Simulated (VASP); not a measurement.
# B4Ir4Pd3 (a cell with a defect) in VASP: a series of runs

The runs below take B4Ir4Pd3 (a cell with a defect) through single point, with PBE.

All numbers are computed with VASP 6.6.1; they aren't measurements. Logs are shortened: lines on timing, memory, paths and dates and some standing lists are left out, and cuts for length are marked.

### 1 Starting point

The cell holds a defect, 11 atoms: a = 5.544 Å, b = 5.544 Å, c = 6.105 Å, α = 109.24°, β = 109.24°, γ = 105.90°.

### 2 Single point, PBE

The input, INCAR:

```
SYSTEM = B4Ir4Pd3
PREC     = Accurate       ! precision mode
ENCUT    = 520            ! plane-wave cutoff, eV
EDIFF    = 1E-6           ! SCF threshold, eV
ISMEAR   = -1             ! smearing method
SIGMA    = 0.1            ! smearing width, eV
LREAL    = .False.        ! projectors in reciprocal space
LASPH    = .True.         ! aspherical terms in the spheres
NELM     = 60             ! most SCF steps
ALGO     = Normal         ! electronic algorithm
ISIF     = 2              ! what is computed and relaxed
LWAVE    = .False.        ! write WAVECAR
LCHARG   = .False.        ! write CHGCAR
GGA      = PE             ! functional
NBANDS   = 50             ! bands
```

The input, KPOINTS:

```
regular mesh
0
Gamma
  3 3 3
  0 0 0
```

The input, POSCAR:

```
B4Ir4Pd3
1.0
    0.0000000000      4.4244870000      3.3399300000
    0.0000000000     -4.4244870000      3.3399300000
    5.1105330000      0.0000000000     -3.3399300000
B Pd Ir
4 3 4
Direct
    0.7147883894      0.3278596901      0.9778721711
    0.3466688759      0.7283540295      0.0207538040
    0.4309212313      0.5532635503      0.4930352666
    0.0524332821      0.9437140113      0.5151300266
    0.8638076105      0.5285578968      0.7239413188
    0.8118032843      0.1377653676      0.2761060343
    1.0395658407      0.0998738493      0.9280619067
    0.6403838977      0.6179114619      0.2702495024
    0.3535782878      0.3753213735      0.7291652358
    0.1354695981      0.6414548117      0.2396041665
    0.4034960630      0.9023807924      0.7701273037
```

Potentials or basis: VASP PAW PBE potentials, release 64 (B, Pd, Ir).

Started as:

```bash
> cat potpaw_PBE.64/B/POTCAR potpaw_PBE.64/Pd/POTCAR potpaw_PBE.64/Ir/POTCAR > POTCAR
> mpirun -np 1 vasp_std > vasp.out
```

OUTCAR:

```text
SYSTEM = B4Ir4Pd3
   PREC = Accurate
   ENCUT = 520
   EDIFF = 1E-6
   ISMEAR = -1
   LREAL = .False.
   LASPH = .True.
   NELM = 60
   ISIF = 2
   GGA = PE

 ion  position               nearest neighbor table
   1  0.715  0.328  0.978-  11 2.12  10 2.12   8 2.21   9 2.22   6 2.38   5 2.41   7 2.51
   2  0.347  0.728  0.021-  11 2.12  10 2.13   9 2.19   8 2.21   5 2.35   6 2.46
   3  0.431  0.553  0.493-   9 2.09   8 2.11  10 2.14  11 2.19   5 2.42
   4  0.052  0.944  0.515-   8 2.10   9 2.13  11 2.18  10 2.22   6 2.37   7 2.41
   5  0.864  0.529  0.724-   2 2.35   1 2.41   3 2.42   7 2.73   9 2.74   6 2.74  10 2.76   8 2.90
                            11 3.00   9 3.05   7 3.25
   6  0.812  0.138  0.276-   4 2.37   1 2.38   2 2.46  11 2.74   5 2.74   8 2.76   7 2.79   9 2.89
                            10 3.00   8 3.07
   7  0.040  0.100  0.928-   4 2.41   1 2.51   5 2.73  10 2.76   6 2.79   9 2.83  11 2.83  11 3.08
                             8 3.15   5 3.25
   8  0.640  0.618  0.270-   4 2.10   3 2.11   2 2.21   1 2.21   6 2.76   9 2.77  10 2.78  10 2.79
                             5 2.90   6 3.07   7 3.15
   9  0.354  0.375  0.729-   3 2.09   4 2.13   2 2.19   1 2.22   5 2.74   8 2.77  11 2.78  11 2.79
                             7 2.83   6 2.89   5 3.05
  10  0.135  0.641  0.240-   1 2.12   2 2.13   3 2.14   4 2.22  11 2.71   7 2.76   5 2.76   8 2.78
                             8 2.79   6 3.00
  11  0.403  0.902  0.770-   2 2.12   1 2.12   4 2.18   3 2.19  10 2.71   6 2.74   9 2.78   9 2.79
                             7 2.83   5 3.00   7 3.08

  LATTYP: Found a face centered orthorhombic cell.
 ALAT       =     6.6798600000
 B/A-ratio  =     1.3247244703
 C/A-ratio  =     1.5301317692

  Lattice vectors:

 A1 = (   5.1105330000,  -4.4244870000,   0.0000000000)
 A2 = (   5.1105330000,   0.0000000000,   3.3399300000)
 A3 = (   0.0000000000,  -4.4244870000,   3.3399300000)

Analysis of symmetry for initial positions (statically):
=====================================================================
 Subroutine PRICEL returns:
 Original cell was already a primitive cell.

 Routine SETGRP: Setting up the symmetry group for a
 face centered orthorhombic supercell.

 Subroutine GETGRP returns: Found  1 space group operations
 (whereof  1 operations were pure point group operations)
 out of a pool of  8 trial point group operations.

The static configuration has the point symmetry C_1 .

Analysis of symmetry for dynamics (positions and initial velocities):
=====================================================================
 Subroutine PRICEL returns:
 Original cell was already a primitive cell.
[... 123 lines left out ...]
   POTIM  = 0.5000    time-step for ionic-motion
   TEBEG  =    0.0;   TEEND  =   0.0 temperature during run
   PSTRESS=    0.0 pullay stress
   NELECT =      78.0000    total number of electrons
   NUPDOWN=      -1.0000    fix difference up-down
   EMIN   =  10.00;   EMAX   =-10.00  energy-range for DOS
   EFERMI =   0.00;   METHOD = LEGACY
   ISMEAR =    -1;   SIGMA  =   0.10  broadening in eV -4-tet -1-fermi 0-gaus
   EFERMI_NEDOS =   21; number of points for ismear=-14 and -15
   IALGO  =     38    algorithm
   IMIX   =      4    mixing-type and parameters
     AMIX     =   0.40;   BMIX     =  1.00
     AMIX_MAG =   1.60;   BMIX_MAG =  1.00
  volume/ion in A,a.u.               =      13.73        92.66
  Fermi-wavevector in a.u.,A,eV,Ry     =   1.313432  2.482026 23.471454  1.725103
  Thomas-Fermi vector in A             =   2.443755
   LORBIT       =      0    0 simple, 1 ext, 2 COOP (PROOUT), +10 PAW based schemes
   GGA     = PE    functional components
[... 5 lines left out ...]
 non-spin polarized calculation
  energy-cutoff  :      520.00
  volume of cell :      151.04
 maximum number of plane-waves:      4079
 NGX is ok and might be reduce to    42
   NGX = 21   NGY = 21   NGZ = 23

 number of electron      78.0000005 magnetization

 Free energy of the ion-electron system (eV)
  ---------------------------------------------------
  ext. energy  EPLUGINS =         0.00000000
  ---------------------------------------------------
  free energy    TOTEN  =       -79.58701704 eV

  energy without entropy =      -79.43576557  energy(sigma->0) =      -79.51139130

 E-fermi :   7.1197     XC(G=0): -12.2022

 val. band max:        7.0539796812   @ k =  -0.3333  -0.3333   0.3333
 cond. band min:       7.1499080025   @ k =   0.0000   0.3333  -0.3333
 fundamental gap:      0.0959283213
 Fermi energy:         7.1196853438

 k-point     1 :       0.0000    0.0000    0.0000
  band No.  band energies     occupation
      1      -3.6534      2.00000
      2      -1.0875      2.00000
      3      -0.5889      2.00000
      4      -0.4945      2.00000
      5      -0.1970      2.00000
      6       1.3324      2.00000
[... 731 lines left out ...]
     49      12.1387      0.00000
     50      12.2308      0.00000

------------------------ aborting loop because EDIFF is reached ----------------------------------------

  FORCE on cell =-STRESS in cart. coord.  units (eV):
  Direction    XX          YY          ZZ          XY          YZ          ZX
  --------------------------------------------------------------------------------------
  -------------------------------------------------------------------------------------
  Total       -4.1224985     -8.2595764     -8.4321584     -2.2330836     -0.6611148     -0.1831461
  in kB      -43.7295096    -87.6136711    -89.4443389    -23.6874918     -7.0127922     -1.9427270
  external PRESSURE =     -73.5958399 kB  Pullay stress =       0.0000000 kB

 VOLUME and BASIS-vectors are now :
 -----------------------------------------------------------------------------
  energy-cutoff  :      520.00
  volume of cell :      151.04
      direct lattice vectors                 reciprocal lattice vectors
     0.000000000  4.424487000  3.339930000     0.097837153  0.113007451  0.149703736
     0.000000000 -4.424487000  3.339930000     0.097837153 -0.113007451  0.149703736
     5.110533000  0.000000000 -3.339930000     0.195674306  0.000000000  0.000000000

 POSITION                                       TOTAL-FORCE (eV/Angst)
 -----------------------------------------------------------------------------------
      4.99745      1.71196      0.21635         0.013098      0.068350      0.028973
      0.10606     -1.68876      3.52118         0.066548      0.053051     -0.034416
      2.51967     -0.54130      1.64040         0.124377      0.018500      0.066963
      2.63259     -3.94346      1.60656         0.046852     -0.029255      0.004588
      3.69973      1.48331      2.23249         0.048179      0.080824      0.000042
      1.41105      2.98227      2.24932         0.046418      0.075389      0.026191
      4.74289     -0.26683     -2.63394        -0.613743     -0.418088     -0.058779
      1.38112      0.09943      3.30000         0.059215      0.069151     -0.043035
      3.72642     -0.09620     -0.00089         0.021928      0.045869      0.018686
      1.22450     -2.23872      1.79461         0.095017      0.029208      0.003496
      3.93576     -2.20731      1.78937         0.092110      0.007001     -0.012709
 -----------------------------------------------------------------------------------
    total drift:                               -0.000126      0.000167      0.000210

  FREE ENERGIE OF THE ION-ELECTRON SYSTEM (eV)
  ---------------------------------------------------
  free  energy   TOTEN  =       -79.5870170393 eV

  energy  without entropy=      -79.4357655663  energy(sigma->0) =      -79.51139130
```

OSZICAR:

```text
N       E                     dE             d eps       ncg     rms          rms(c)
DAV:   1     0.656326623416E+03    0.65633E+03   -0.35263E+04  1400   0.150E+03
DAV:   2    -0.325743803691E+02   -0.68890E+03   -0.65180E+03  1400   0.402E+02
DAV:   3    -0.846884770181E+02   -0.52114E+02   -0.47736E+02  1808   0.109E+02
DAV:   4    -0.869982352010E+02   -0.23098E+01   -0.22802E+01  1704   0.242E+01
DAV:   5    -0.870823532335E+02   -0.84118E-01   -0.83920E-01  1824   0.417E+00    0.389E+01
DAV:   6    -0.803981187459E+02    0.66842E+01   -0.40324E+01  2172   0.406E+01    0.101E+01
DAV:   7    -0.802141106756E+02    0.18401E+00   -0.81178E+00  2176   0.272E+01    0.948E+00
DAV:   8    -0.796425977731E+02    0.57151E+00   -0.18543E+00  1990   0.151E+01    0.483E+00
DAV:   9    -0.795976679790E+02    0.44930E-01   -0.20870E-01  1736   0.309E+00    0.121E+00
DAV:  10    -0.795886444929E+02    0.90235E-02   -0.49452E-02  2078   0.250E+00    0.495E-01
DAV:  11    -0.795871996253E+02    0.14449E-02   -0.95566E-03  1846   0.910E-01    0.207E-01
DAV:  12    -0.795870749164E+02    0.12471E-03   -0.15893E-03  2054   0.391E-01    0.129E-01
DAV:  13    -0.795870238784E+02    0.51038E-04   -0.56563E-04  1822   0.214E-01    0.509E-02
DAV:  14    -0.795870217152E+02    0.21631E-05   -0.13543E-04  1808   0.114E-01    0.184E-02
DAV:  15    -0.795870180128E+02    0.37024E-05   -0.21975E-05  1878   0.514E-02    0.110E-02
DAV:  16    -0.795870168647E+02    0.11482E-05   -0.84861E-06  1688   0.212E-02    0.329E-03
DAV:  17    -0.795870170393E+02   -0.17464E-06   -0.79903E-07   780   0.851E-03
   1 F= -.79587017E+02 E0= -.79511391E+02  d E =-.151251E+00
```

Run time: 3 min. Hardware: 1 thread of Intel Xeon Platinum 8488C (Sapphire Rapids), shared host; peak memory 0.32 GiB.

Results:

```
Free energy            : -79.5870 eV
Pressure               : -7.4 GPa
Largest force          : 0.745 eV/Å
Band gap on the k mesh : none (metal or under the smearing width)
```

Forces in eV/Å, atoms in the order of the input:
```
B    0.013  0.068  0.029
B    0.067  0.053 -0.034
B    0.124  0.018  0.067
B    0.047 -0.029  0.005
Pd   0.048  0.081  0.000
Pd   0.046  0.075  0.026
Pd  -0.614 -0.418 -0.059
Ir   0.059  0.069 -0.043
Ir   0.022  0.046  0.019
Ir   0.095  0.029  0.003
Ir   0.092  0.007 -0.013
```

Caveat: the k mesh is coarse (spacing up to 0.44 Å⁻¹), so the values aren't converged. The run has no spin-orbit coupling, so splittings on Ir are missing.

### 3 Single point, PBE

The input, INCAR:

```
SYSTEM = B4Ir4Pd3
PREC = Accurate
ENCUT = 520
EDIFF = 1E-6
ISMEAR = -1
SIGMA = 0.1
LREAL = .FALSE.
LASPH = .TRUE.
NELM = 100
ALGO = Normal
ISIF = 2
LWAVE = .FALSE.
LCHARG = .FALSE.
GGA = PE
NBANDS = 50
```

The input, KPOINTS:

```
Automatic mesh
0
G
  3 3 3
  0 0 0
```

The input, POSCAR:

```
B4Ir4Pd3
1.0
    0.0000000000      4.4244870000      3.3399300000
    0.0000000000     -4.4244870000      3.3399300000
    5.1105330000      0.0000000000     -3.3399300000
B Pd Ir
4 3 4
Direct
    0.7126778778      0.3287524645      0.9820081389
    0.3481928407      0.7331877565      0.0219673760
    0.4267116476      0.5430132663      0.4876438524
    0.0568110887      0.9415877871      0.5163453597
    0.8619328491      0.5332310132      0.7244782491
    0.8100958799      0.1399854242      0.2795358136
    1.1110250438      0.1115846567      1.0019999871
    0.6423688072      0.6222595832      0.2728944320
    0.3508186544      0.3719930866      0.7310714949
    0.1333092158      0.6418870464      0.2365023374
    0.4068308910      0.8993377059      0.7674782650
```

Potentials or basis: VASP PAW PBE potentials, release 64 (B, Pd, Ir).

Started as:

```bash
> cat potpaw_PBE.64/B/POTCAR potpaw_PBE.64/Pd/POTCAR potpaw_PBE.64/Ir/POTCAR > POTCAR
> mpirun -np 1 vasp_std > vasp.out
```

Wall time 2.7 min (1 thread of Intel Xeon Platinum 8488C (Sapphire Rapids), shared host); peak memory 0.32 GiB.

The run converged. Its results:

| Property | Result |
| --- | --- |
| Free energy | -79.3874 eV |
| Pressure | -7.6 GPa |
| Largest force | 0.024 eV/Å |
| Band gap on the k mesh | none (metal or under the smearing width) |

Forces in eV/Å, atoms in the order of the input:
```
B   -0.013  0.004 -0.009
B    0.013 -0.004 -0.009
B    0.008  0.020  0.003
B   -0.008 -0.021  0.003
Pd  -0.008 -0.008  0.017
Pd   0.007  0.009  0.018
Pd   0.001 -0.001 -0.013
Ir   0.014  0.002 -0.017
Ir  -0.014 -0.003 -0.018
Ir   0.002 -0.020  0.013
Ir  -0.002  0.020  0.012
```

Stress tensor (GPa, compression positive):
```
-4.55 -3.15  0.00
-3.15 -8.65  0.00
 0.00  0.00 -9.74
```

Levels at points of the mesh, in eV from the Fermi level:
| k point | band 35 | band 36 | band 37 | band 38 | band 39 | band 40 | band 41 | band 42 | band 43 | band 44 |
| --- | --- | --- | --- | --- | --- | --- | --- | --- | --- | --- |
| (0.00, 0.00, 0.00) | -0.88 | -0.66 | -0.60 | -0.36 | -0.07 | 0.39 | 0.55 | 1.38 | 1.47 | 1.97 |

Caveat: the k mesh is coarse (spacing up to 0.44 Å⁻¹), so the values aren't converged. Spin-orbit coupling is left out, which matters for the levels of Ir.

(Part 1 of 2 ends here.)
